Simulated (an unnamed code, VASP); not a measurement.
**MoSe2: VASP beside the unnamed code**

One calculation is typed for both programs; each brings its own data sets. How far apart do they land? The structure shown is the start of the unnamed-code relaxation below; VASP solves that cell, so the two are compared at the walk's first step.

Program: the unnamed code. Level of theory: plane waves, with VASP 6.6.1 beside it; LDA. Results are calculated unless marked as measured.

### 1. The structure

Symmetry: P6_3/mmc, No. 194, hexagonal system. Conventional cell: a = 3.215 Å, b = 3.215 Å, c = 12.613 Å, α = 90.00°, β = 90.00°, γ = 120.00°. Nearest to Mo lie 6 Se at 2.48 Å. Nearest to Se lie 3 Mo at 2.48 Å. Farther neighbours and most contacts between anions are not listed.

### 2. The unnamed code: relaxation, LDA

The unnamed code runs on its PAW soft_1 files.

The two programs are compared at the cell with which this relaxation starts, whose forces are those of its first step.

File input.yaml:

```yaml
crystal:
  lattice:
    - [3.2153462001, 0.0, 0.0]
    - [-1.6076731, 2.7845714912, 0.0]
    - [0.0, 0.0, 12.6134611424]
  atoms:
    - { symbol: Mo, position: [0.3333333333, 0.6666666667, 0.25] }
    - { symbol: Mo, position: [0.6666666667, 0.3333333333, 0.75] }
    - { symbol: Se, position: [0.3333333333, 0.6666666667, 0.6199373251] }
    - { symbol: Se, position: [0.6666666667, 0.3333333333, 0.1199373251] }
    - { symbol: Se, position: [0.3333333333, 0.6666666667, 0.8800626749] }
    - { symbol: Se, position: [0.6666666667, 0.3333333333, 0.3800626749] }
kpoints:
  mp_grid: { grid: [9, 9, 2] }
hamiltonian:
  xc: lda
  pseudopotentials: { kind: paw, paw: { folder: soft_1 }, xc_functional: pbe }
scf:
  occupations: { method: fixed }
  lower_state_search: "off"
output:
  forces: true
  stress: true
  eigenvalues: true
relax:
  adjacent_minimum: "off"
  f_tol: 0.001
  max_steps: 60
  cell: { stress_tol: 0.01, fix: [volume] }
```

The run is started by

```sh
dft run input.yaml --threads 18 --pin off --max-ram 92160MiB --backend cuda --events-out ev --progress --plain --runs-dir out
```

Numbers of over 12 decimals in the logs are rounded to 6 here.

Log:

```text
Engine: dft, aarch64-unknown-linux-gnu
Pseudopotentials: kind: paw
Pseudopotential: Mo, paw, valence charge 14, recommended cutoff 420 eV (normal), soft_1/Mo.paw
Pseudopotential: Se, paw, valence charge 16, recommended cutoff 420 eV (normal), soft_1/Se.paw
Functional definition: SPW92
  exchange = slater_x
  correlation = pw_c
[...]
Crystal: 6 atoms, lattice volume = 112.933 Å³
Basis set: ecut = 420 eV, 2263 PW (Γ)
Bands: 56, of which v1, the nominal top of the filled ones, is band 46 counted from 1 (45 counted from 0)
Symmetry: 24 space group operations
Space group: P63/mmc (ITA 194), of the structure as read, at distance tolerance 4.8e-5 Å
k-points: 24 of 162
Non-local potential: Mo, projectors of the file, l = 0: 3, l = 1: 2, l = 2: 2, l = 3: 1
Non-local potential: Se, projectors of the file, l = 0: 2, l = 1: 2, l = 2: 3, l = 3: 1
PAW form: soft (Blöchl's): semilocal exchange-correlation on the pseudo side does not see the compensation charge
PAW frozen core: Mo, regenerated for the run's functional, and the local potential with it (the file was generated under x = pbe(κ = 0.804, μ = 0.219515), c = pbe(β = 0.066725))
PAW frozen core: Se, regenerated for the run's functional, and the local potential with it (the file was generated under x = pbe(κ = 0.804, μ = 0.219515), c = pbe(β = 0.066725))
PAW one-centre angular grid: Mo, 590 points (default); XC on 64 Gauss nodes
PAW one-centre angular grid: Se, 590 points (default); XC on 64 Gauss nodes
Initial density: superposition of atomic densities (chi_scale 0.1, normalization cell, long waves kept (reshape's long-wave potential 0.08 eV rms))
Initial wavefunctions: pseudopotential atomic-orbital guess
[...]
Functional: x = slater, c = lda
SCF iter   1: F=—  HF=-31224.861757 eV  |F-HF|=—  |Δ(HF+E_count)|=         —  Δρ=4.49e-2  dr2=6.25e0  ethr=3.10e-3  ⟨swp⟩=4.8  Hψ=4147  notcnv=0  defer=154
preconditioner: auto → Resta (q_TF=auto, 2.637 Å⁻¹)  ε∞=6.3  [insulator: Δε(μ)=0.711 eV  Ē_g=9.114 eV  n_scr=40 (ndim 8)  ℏωp=21.0 eV  f_vac=0.010  ε∞_Penn≈6.3]
SCF iter   2: F=—  HF=-31223.654910 eV  |F-HF|=—  |Δ(HF+E_count)|=    1.21e0  Δρ=2.77e-2  dr2=1.51e0  ethr=3.10e-3  ⟨swp⟩=2.0  Hψ=1819  notcnv=0  defer=127
[...]
SCF iter   9: F=-31223.159049 eV  HF=-31223.159049 eV  |F-HF|=6.69e-9  |Δ(HF+E_count)|=   7.26e-7  Δρ=6.62e-6  dr2=5.18e-8  ethr=1.09e-10  ⟨swp⟩=10.3  Hψ=6716  notcnv=0
SCF 1 converged in 9 iterations: F = -31223.159049 eV  dr2 = 5.18e-8
  greatest PAW one-centre occupation: 1.000 electrons in one spin orbital (limit 2), on the Se atom at site 4 (counted from 0), in its partial waves of l = 2
relax step   1: F+E_penalty+E_count = -31223.15904929 eV  Δ(F+E_penalty+E_count) = +0.000e0 eV  max|allowed force component| = 5.007e-1 eV/Å  Δτ_max = 0.0000 Å  P = +4.636 GPa  Ω = 112.933 Å³  fix = [volume]  reactions: volume +4.636 GPa  (9 SCF iters, dr2 threshold 1.00e-7 eV, accepted)
[...]
Basis set: ecut = 420 eV, 2249 PW (Γ)
[...]
iter 1 solved again at ethr=4.67e-5 eV; its pass at ethr=3.10e-3 eV (dr2=4.30e-2 eV) is discarded
SCF iter   1: F=—  HF=-31223.181614 eV  |F-HF|=—  |Δ(HF+E_count)|=         —  Δρ=6.30e-3  dr2=4.28e-2  ethr=4.67e-5  ⟨swp⟩=1.4  Hψ=5922  notcnv=0  defer=156
preconditioner: auto → Resta (q_TF=auto, 2.637 Å⁻¹)  ε∞=6.7  [insulator: Δε(μ)=0.652 eV  Ē_g=8.785 eV  n_scr=40 (ndim 8)  ℏωp=21.0 eV  f_vac=0.014  ε∞_Penn≈6.7]
SCF iter   2: F=—  HF=-31223.173168 eV  |F-HF|=—  |Δ(HF+E_count)|=   8.45e-3  Δρ=2.85e-3  dr2=7.52e-3  ethr=4.65e-5  ⟨swp⟩=2.5  Hψ=1648  notcnv=0  defer=189
[...]
SCF iter   7: F=-31223.171557 eV  HF=-31223.171557 eV  |F-HF|=1.29e-7  |Δ(HF+E_count)|=   1.27e-6  Δρ=8.07e-6  dr2=7.60e-8  ethr=6.52e-10  ⟨swp⟩=9.1  Hψ=7752  notcnv=0
SCF 2 converged in 7 iterations: F = -31223.171557 eV  dr2 = 7.60e-8
relax step   2: F+E_penalty+E_count = -31223.17155693 eV  Δ(F+E_penalty+E_count) = -1.251e-2 eV  max|allowed force component| = 3.793e-1 eV/Å  Δτ_max = 0.0661 Å  P = -0.655 GPa  Ω = 112.933 Å³  fix = [volume]  reactions: volume -0.655 GPa  (7 SCF iters, dr2 threshold 6.00e-7 eV, accepted)
[...]
iter 1 solved again at ethr=8.34e-6 eV; its pass at ethr=3.10e-3 eV (dr2=7.67e-3 eV) is discarded
[...]
SCF 3 converged in 7 iterations: F = -31223.192197 eV  dr2 = 2.44e-8
[...]
SCF 4 converged in 6 iterations: F = -31223.192133 eV  dr2 = 3.13e-9
[...]
SCF 5 converged in 9 iterations: F = -31223.192285 eV  dr2 = 3.39e-13
[...]
SCF 6 converged in 6 iterations: F = -31223.192280 eV  dr2 = 1.54e-12
[...]
SCF converged after 6 iterations
Free energy (F): -31223.192280 eV
Harris-Foulkes:  -31223.192280 eV  (|F-HF|=0.00e0)
Internal energy: -31223.192280 eV  (E = F + TS)
E sigma→0 (E₀):  -31223.192280 eV
Fermi energy:    13.112452 eV
--- Per-component energies (eV) ---
  E_band       = -1583.683667
  E_kinetic    = 1298.467187
  E_local      = -11995.859551  (includes V_loc(G=0)·N_el)
  E_nonlocal   = -1093.385082
  E_hartree    = 6058.958583
  E_xc         = -694.045204
  E_vxc        = -806.893150  (∫ρ·V_xc dr)
  E_paw        = -14383.391285  (= ΣΔE_a)
  E_vpaw       = -1103.928887  (= ΣTr[D̂ρ^β])
  E_aug_tail   = -0.001391  (compensation charges beyond the density's cutoff)
  E_ewald      = -10423.750609
  E_core_change = 9.815071  (= ΣΔE_core)
  E_smearing   = -0.000000  (= −TS)
  E_closure    = -0.000000  (closes the sum)
  Σ components = -31223.192280   (vs F -31223.192280, Δ=0.00e0)
--- Forces (eV/Å), atoms counted from 1 ---
  atom   1  Mo    -0.00000000     0.00000000     0.00000000
  atom   2  Mo     0.00000000    -0.00000000    -0.00000000
  atom   3  Se     0.00000000     0.00000000    -0.00013591
  atom   4  Se    -0.00000000    -0.00000000    -0.00013591
  atom   5  Se     0.00000000     0.00000000     0.00013591
  atom   6  Se    -0.00000000    -0.00000000     0.00013591
  max |Σ_I F_I| component: 1.16e-17 eV/Å
--- Stress (GPa, compression-positive) ---
        1.567331       0.000000      -0.000000
        0.000000       1.567331       0.000000
       -0.000000       0.000000       1.567139
  P = ⅓ Tr σ = 1.5673 GPa (15.673 kbar)
--- Band table (eV; the first three rows and the last of 24) ---
  k-point 0: bands = [... 42 lower, 11.5468, 11.7136, 12.4960, 13.1125, 15.6160, 15.6160, 15.7192, 15.7192, ... 6 higher]
  k-point 1: bands = [... 42 lower, 11.5104, 11.5104, 12.9535, 12.9535, 15.6334, 15.6334, 15.6334, 15.6334, ... 6 higher]
  k-point 2: bands = [... 42 lower, 11.5066, 11.7692, 12.5919, 12.7599, 15.2253, 15.2638, 15.3662, 15.4645, ... 6 higher]
  k-point 23: bands = [... 42 lower, 10.3505, 10.3505, 12.5559, 12.5559, 14.2924, 14.2924, 15.0683, 15.0683, ... 6 higher]
--- Relaxed structure (5 steps of the walk, 4 accepted, 1 SCFs on fresh bases) ---
  F+E_penalty+E_count = -31223.19228001 eV   max|allowed force component| = 1.359e-4 eV/Å   (the final SCF, on the basis selected at the relaxed cell)
  cell:  # Å, volume = 112.9329 Å³
    - [3.232451, -2.9021100151488312e-11, 0]
    - [-1.616226, 2.799385, 0]
    - [0, 0, 12.480322]
  atoms:
    - { symbol: Mo, position: [0.333333, 0.666667, 0.250000] }
    - { symbol: Mo, position: [0.666667, 0.333333, 0.750000] }
    - { symbol: Se, position: [0.333333, 0.666667, 0.617033] }
    - { symbol: Se, position: [0.666667, 0.333333, 0.117033] }
    - { symbol: Se, position: [0.333333, 0.666667, 0.882967] }
    - { symbol: Se, position: [0.666667, 0.333333, 0.382967] }
```

Elapsed: 4.8 s, on 1 × NVIDIA GB200 with 18 threads of Arm Neoverse V2, shared host; peak memory 1.2 GiB.

### 3. VASP: single point, LDA, start cell, pair 1

The same cell, functional (in two slightly different forms) and mesh now go to VASP, with its own data sets.

Lines of VASP's logs that name or quote its potential files are left out.

File INCAR:

```
SYSTEM = MoSe2
PREC = Accurate
ENCUT = 400
EDIFF = 1E-06
NELM = 120
ISMEAR = 0
SIGMA = 0.01
LREAL = .FALSE.
ALGO = Normal
GGA = CA
NBANDS = 32
LASPH = .TRUE.
LORBIT = 11
LWAVE = .FALSE.
LCHARG = .FALSE.
ISIF = 2
GGA_COMPAT = .FALSE.
EFERMI = MIDGAP
KPAR = 2
```

File POSCAR:

```
MoSe2
1.0
    3.2153460000      0.0000000000      0.0000000000
   -1.6076730000      2.7845710000      0.0000000000
    0.0000000000      0.0000000000     12.6134610000
Mo Se
2 4
Direct
    0.3333333932      0.6666667864      0.2499999802
    0.6666666068      0.3333332136      0.7500000198
    0.3333333932      0.6666667864      0.6199373035
    0.6666666068      0.3333332136      0.1199373431
    0.3333333932      0.6666667864      0.8800626569
    0.6666666068      0.3333332136      0.3800626965
```

File KPOINTS:

```
Automatic mesh
0
Gamma
9 9 2
0 0 0
```

PAW data sets: Mo_sv and Se (LDA family, release 64).

The run is started by

```sh
mpirun -np 2 vasp_std
```

Log:

```text
[banner, memory and clock lines left out]
running    2 mpi-ranks, on    1 nodes
 distrk:  each k-point on    1 cores,    2 groups
 distr:  one band on    1 cores,    1 groups

 POSCAR found type information on POSCAR MoSe
 POSCAR found :  2 types and       6 ions
 LDA part: xc-table for (Slater(with rela. corr.)+CA(PZ))
 , standard interpolation
 POSCAR, INCAR and KPOINTS ok, starting setup
 FFT: planning ... GRIDC
 FFT: planning ... GRID_SOFT
 FFT: planning ... GRID
 WAVECAR not read
 entering main loop
       N       E                     dE             d eps       ncg     rms          rms(c)
DAV:   1     0.403080828935E+03    0.40308E+03   -0.25414E+04  1736   0.125E+03
DAV:   2    -0.240872183566E+02   -0.42717E+03   -0.41655E+03  1904   0.362E+02
DAV:   3    -0.466843643625E+02   -0.22597E+02   -0.22211E+02  1944   0.719E+01
DAV:   4    -0.471035213175E+02   -0.41916E+00   -0.41823E+00  1784   0.955E+00
DAV:   5    -0.471116596787E+02   -0.81384E-02   -0.81349E-02  1992   0.113E+00    0.296E+01
DAV:   6    -0.457709849176E+02    0.13407E+01   -0.10802E+01  1760   0.195E+01    0.794E+00
DAV:   7    -0.455094050260E+02    0.26158E+00   -0.64766E+00  1688   0.131E+01    0.757E+00
DAV:   8    -0.452027773951E+02    0.30663E+00   -0.11390E+00  1808   0.618E+00    0.174E+00
DAV:   9    -0.452052264722E+02   -0.24491E-02   -0.96384E-02  1920   0.146E+00    0.842E-01
DAV:  10    -0.452010524891E+02    0.41740E-02   -0.21777E-02  1904   0.927E-01    0.871E-02
DAV:  11    -0.452011079401E+02   -0.55451E-04   -0.78775E-04  1864   0.150E-01    0.374E-02
DAV:  12    -0.452011005055E+02    0.74346E-05   -0.56857E-05  1904   0.400E-02    0.207E-02
DAV:  13    -0.452010998657E+02    0.63982E-06   -0.25373E-05  1880   0.267E-02    0.143E-02
DAV:  14    -0.452010994343E+02    0.43137E-06   -0.36809E-06  1528   0.120E-02
   1 F= -.45201099E+02 E0= -.45201099E+02  d E =0.000000E+00
```

From OUTCAR (step 3):

```text
ion  position               nearest neighbor table
   1  0.333  0.667  0.250-   4 2.48   6 2.48   4 2.48   4 2.48   6 2.48   6 2.48
   2  0.667  0.333  0.750-   5 2.48   3 2.48   5 2.48   5 2.48   3 2.48   3 2.48
   3  0.333  0.667  0.620-   2 2.48   2 2.48   2 2.48
   4  0.667  0.333  0.120-   1 2.48   1 2.48   1 2.48
   5  0.333  0.667  0.880-   2 2.48   2 2.48   2 2.48
   6  0.667  0.333  0.380-   1 2.48   1 2.48   1 2.48

  LATTYP: Found a hexagonal cell.
 ALAT       =     3.2153460000
 C/A-ratio  =     3.9228938348

 Subroutine GETGRP returns: Found 24 space group operations
 (whereof 12 operations were pure point group operations)

The static configuration has the point symmetry D_3d.
 The point group associated with its full space group is D_6h.

 Found     24 irreducible k-points:

   k-points           NKPTS =     24   k-points in BZ     NKDIM =     24   number of bands    NBANDS=     32

   dimension x,y,z NGX =    24 NGY =   24 NGZ =   84
   dimension x,y,z NGXF=    48 NGYF=   48 NGZF=  168

   ENCUT  =  400.0 eV  29.40 Ry    5.42 a.u.   5.24  5.24 20.57*2*pi/ulx,y,z

   NELECT =      52.0000    total number of electrons

 k-points in reciprocal lattice and weights: Automatic mesh
   0.00000000  0.00000000  0.00000000       0.006
   0.11111111 -0.00000000  0.00000000       0.037
   0.22222222 -0.00000000  0.00000000       0.037
   0.33333333  0.00000000  0.00000000       0.037
   0.44444444 -0.00000000  0.00000000       0.037
   0.11111111  0.11111111  0.00000000       0.037
   0.22222222  0.11111111  0.00000000       0.074
   0.33333333  0.11111111  0.00000000       0.074
   0.44444444  0.11111111  0.00000000       0.037
[...]
0.33333333  0.22222222  0.50000000       0.074
   0.33333333  0.33333333  0.50000000       0.012

 average (electrostatic) potential at core
       1 -74.5384       2 -74.5384       3 -57.3043       4 -57.3043       5 -57.3043
       6 -57.3043

 E-fermi :   7.7397

 k-point     1 :       0.0000    0.0000    0.0000
  band No.  band energies     occupation
    ...
     22       5.7190      2.00000
     23       5.7190      2.00000
     24       5.9408      2.00000
     25       6.5749      2.00000
     26       7.3324      2.00000
     27       9.9496      0.00000
     28       9.9496      0.00000
     29      10.0295      0.00000
     30      10.0295      0.00000
     31      10.1688      0.00000
    ...

 k-point     2 :       0.1111   -0.0000    0.0000
  band No.  band energies     occupation
    ...
     22       5.4314      2.00000
     23       5.7022      2.00000
     24       5.9939      2.00000
     25       6.7735      2.00000
     26       7.0107      2.00000
     27       9.5536      0.00000
     28       9.5693      0.00000
     29       9.6554      0.00000
     30       9.7918      0.00000
     31       9.8555      0.00000
    ...

 k-point     3 :       0.2222   -0.0000    0.0000
  band No.  band energies     occupation
    ...
     22       5.3063      2.00000
     23       5.3245      2.00000
     24       5.9279      2.00000
     25       6.1677      2.00000
     26       6.1945      2.00000
     27       8.5592      0.00000
     28       9.2905      0.00000
     29       9.3270      0.00000
     30       9.4532      0.00000
     31       9.6221      0.00000
    ...

  Total        3.3368931      3.3368924      4.0639250      0.0000000      0.0000000      0.0000000
  in kB       47.3404738     47.3404630     57.6548688      0.0000000      0.0000000      0.0000000
  external PRESSURE =      50.7786019 kB  Pullay stress =       0.0000000 kB

  energy-cutoff  :      400.00
  volume of cell :      112.93
      direct lattice vectors                 reciprocal lattice vectors
     3.215346000  0.000000000  0.000000000     0.311008520  0.179560873  0.000000000
    -1.607673000  2.784571000  0.000000000     0.000000000  0.359121746  0.000000000
     0.000000000  0.000000000 12.613461000     0.000000000  0.000000000  0.079280381

 POSITION                                       TOTAL-FORCE (eV/Angst)
 -----------------------------------------------------------------------------------
      0.00000      1.85638      3.15337         0.000000     -0.000000      0.000000
      1.60767      0.92819      9.46010        -0.000000      0.000000      0.000000
      0.00000      1.85638      7.81956         0.000000      0.000000     -0.587590
      1.60767      0.92819      1.51282        -0.000000     -0.000000     -0.587590
      0.00000      1.85638     11.10064         0.000000      0.000000      0.587590
      1.60767      0.92819      4.79391        -0.000000     -0.000000      0.587590
 -----------------------------------------------------------------------------------
    total drift:                                0.000000     -0.000290      0.000000

  FREE ENERGIE OF THE ION-ELECTRON SYSTEM (eV)
  ---------------------------------------------------
  free  energy   TOTEN  =       -45.2010994343 eV

  energy  without entropy=      -45.2010994343  energy(sigma->0) =      -45.20109943

 total charge
# of ion       s       p       d       tot
------------------------------------------
    1        2.294   6.213   4.072  12.580
    2        2.294   6.213   4.072  12.580
    3        1.484   2.361   0.076   3.921
    4        1.484   2.361   0.076   3.921
    5        1.484   2.361   0.076   3.921
    6        1.484   2.361   0.076   3.921
--------------------------------------------------
tot         10.523  21.870   8.449  40.842

[... 3 further parts left out ...]
```

The run ends at a pressure of 5.08 GPa, with forces up to 0.59 eV/Å.

### 4. Side by side

Known differences besides the potentials themselves: the two LDA forms differ slightly; fixed occupations in the unnamed code, narrow Gaussian smearing in VASP; the data sets hold 92 valence electrons in the unnamed code (on its PAW soft_1 files) and 52 in VASP; the cutoff is 420 eV in the unnamed code and 400 eV in VASP; VASP's log shows a relativistic correction to its local exchange, the unnamed code's none. Total energies have different zeros and are not compared.

Forces (eV/Å; atoms numbered as in POSCAR):

```tsv
atom	unnamed code x, y, z	VASP x, y, z
Mo1	0.000, 0.000, 0.000	0.000, 0.000, 0.000
Mo2	0.000, 0.000, 0.000	0.000, 0.000, 0.000
Se3	0.000, 0.000, -0.501	0.000, 0.000, -0.588
Se4	0.000, 0.000, -0.501	0.000, 0.000, -0.588
Se5	0.000, 0.000, 0.501	0.000, 0.000, 0.588
Se6	0.000, 0.000, 0.501	0.000, 0.000, 0.588
```

The forces differ by 41 meV/Å r.m.s., which is 14.8 % of the r.m.s. force of 0.277 eV/Å (both taken over all components).

### 5. The unnamed code: relaxation, LDA

The two programs are compared at the cell with which this relaxation starts, whose forces are those of its first step. The cell compared in this pair holds 114.68 Å³, against 112.93 Å³ for the pair before.

The structure compared here is the start of the unnamed-code relaxation; VASP solves that cell, so the two are compared at the walk's first step.

Changes to input.yaml since step 2:

```diff
@@ -2,5 +2,5 @@
   lattice:
-    - [3.2153462001, 0.0, 0.0]
-    - [-1.6076731, 2.7845714912, 0.0]
-    - [0.0, 0.0, 12.6134611424]
+    - [3.2318354433, 0.0, 0.0]
+    - [-1.6159177216, 2.7988515947, 0.0]
+    - [0.0, 0.0, 12.6781466897]
   atoms:
```

The run is started by

```sh
dft run input.yaml --threads 18 --pin off --max-ram 92160MiB --backend cuda --events-out ev --progress --plain --runs-dir out
```

Log:

```text
[...]
Crystal: 6 atoms, lattice volume = 114.679 Å³
Basis set: ecut = 420 eV, 2287 PW (Γ)
Bands: 56, of which v1, the nominal top of the filled ones, is band 46 counted from 1 (45 counted from 0)
Symmetry: 24 space group operations
[...]
k-points: 24 of 162
[...]
- [3.240969, -2.8949069764988204e-11, 0.0]
    - [-1.620484, 2.806761, 0.0]
    - [0.0, 0.0, 12.606790]
  atoms:
    - { symbol: Mo, position: [0.333333, 0.666667, 0.25] }
    - { symbol: Mo, position: [0.666667, 0.333333, 0.75] }
    - { symbol: Se, position: [0.333333, 0.666667, 0.618458] }
    - { symbol: Se, position: [0.666667, 0.333333, 0.118458] }
    - { symbol: Se, position: [0.333333, 0.666667, 0.881542] }
    - { symbol: Se, position: [0.666667, 0.333333, 0.381542] }
[key lines of the parts left out:]
SCF converged after 5 iterations
Free energy (F): -31223.204511 eV
Fermi energy:    12.797026 eV
P = ⅓ Tr σ = 0.7017 GPa (7.017 kbar)
```

Elapsed: 4.9 s, on 1 × NVIDIA GB200 with 18 threads of Arm Neoverse V2, shared host; peak memory 1.2 GiB.

[end of part 1 of 2]

[Lines on the potential files, build, host, timing and source positions are cut from VASP's logs without a mark.]

[Logs are printed without paths, hosts, clocks, repeated set-up lines and the standing remarks that a program may print on its own settings, such as how far it seeks lower states.]

[Hosts, paths, dates, database ids (printed as entryN), source tags and the programs' standing remarks are cut or masked in the printed files.]

[VASP runs that did not converge can be left out without a line of their own.]
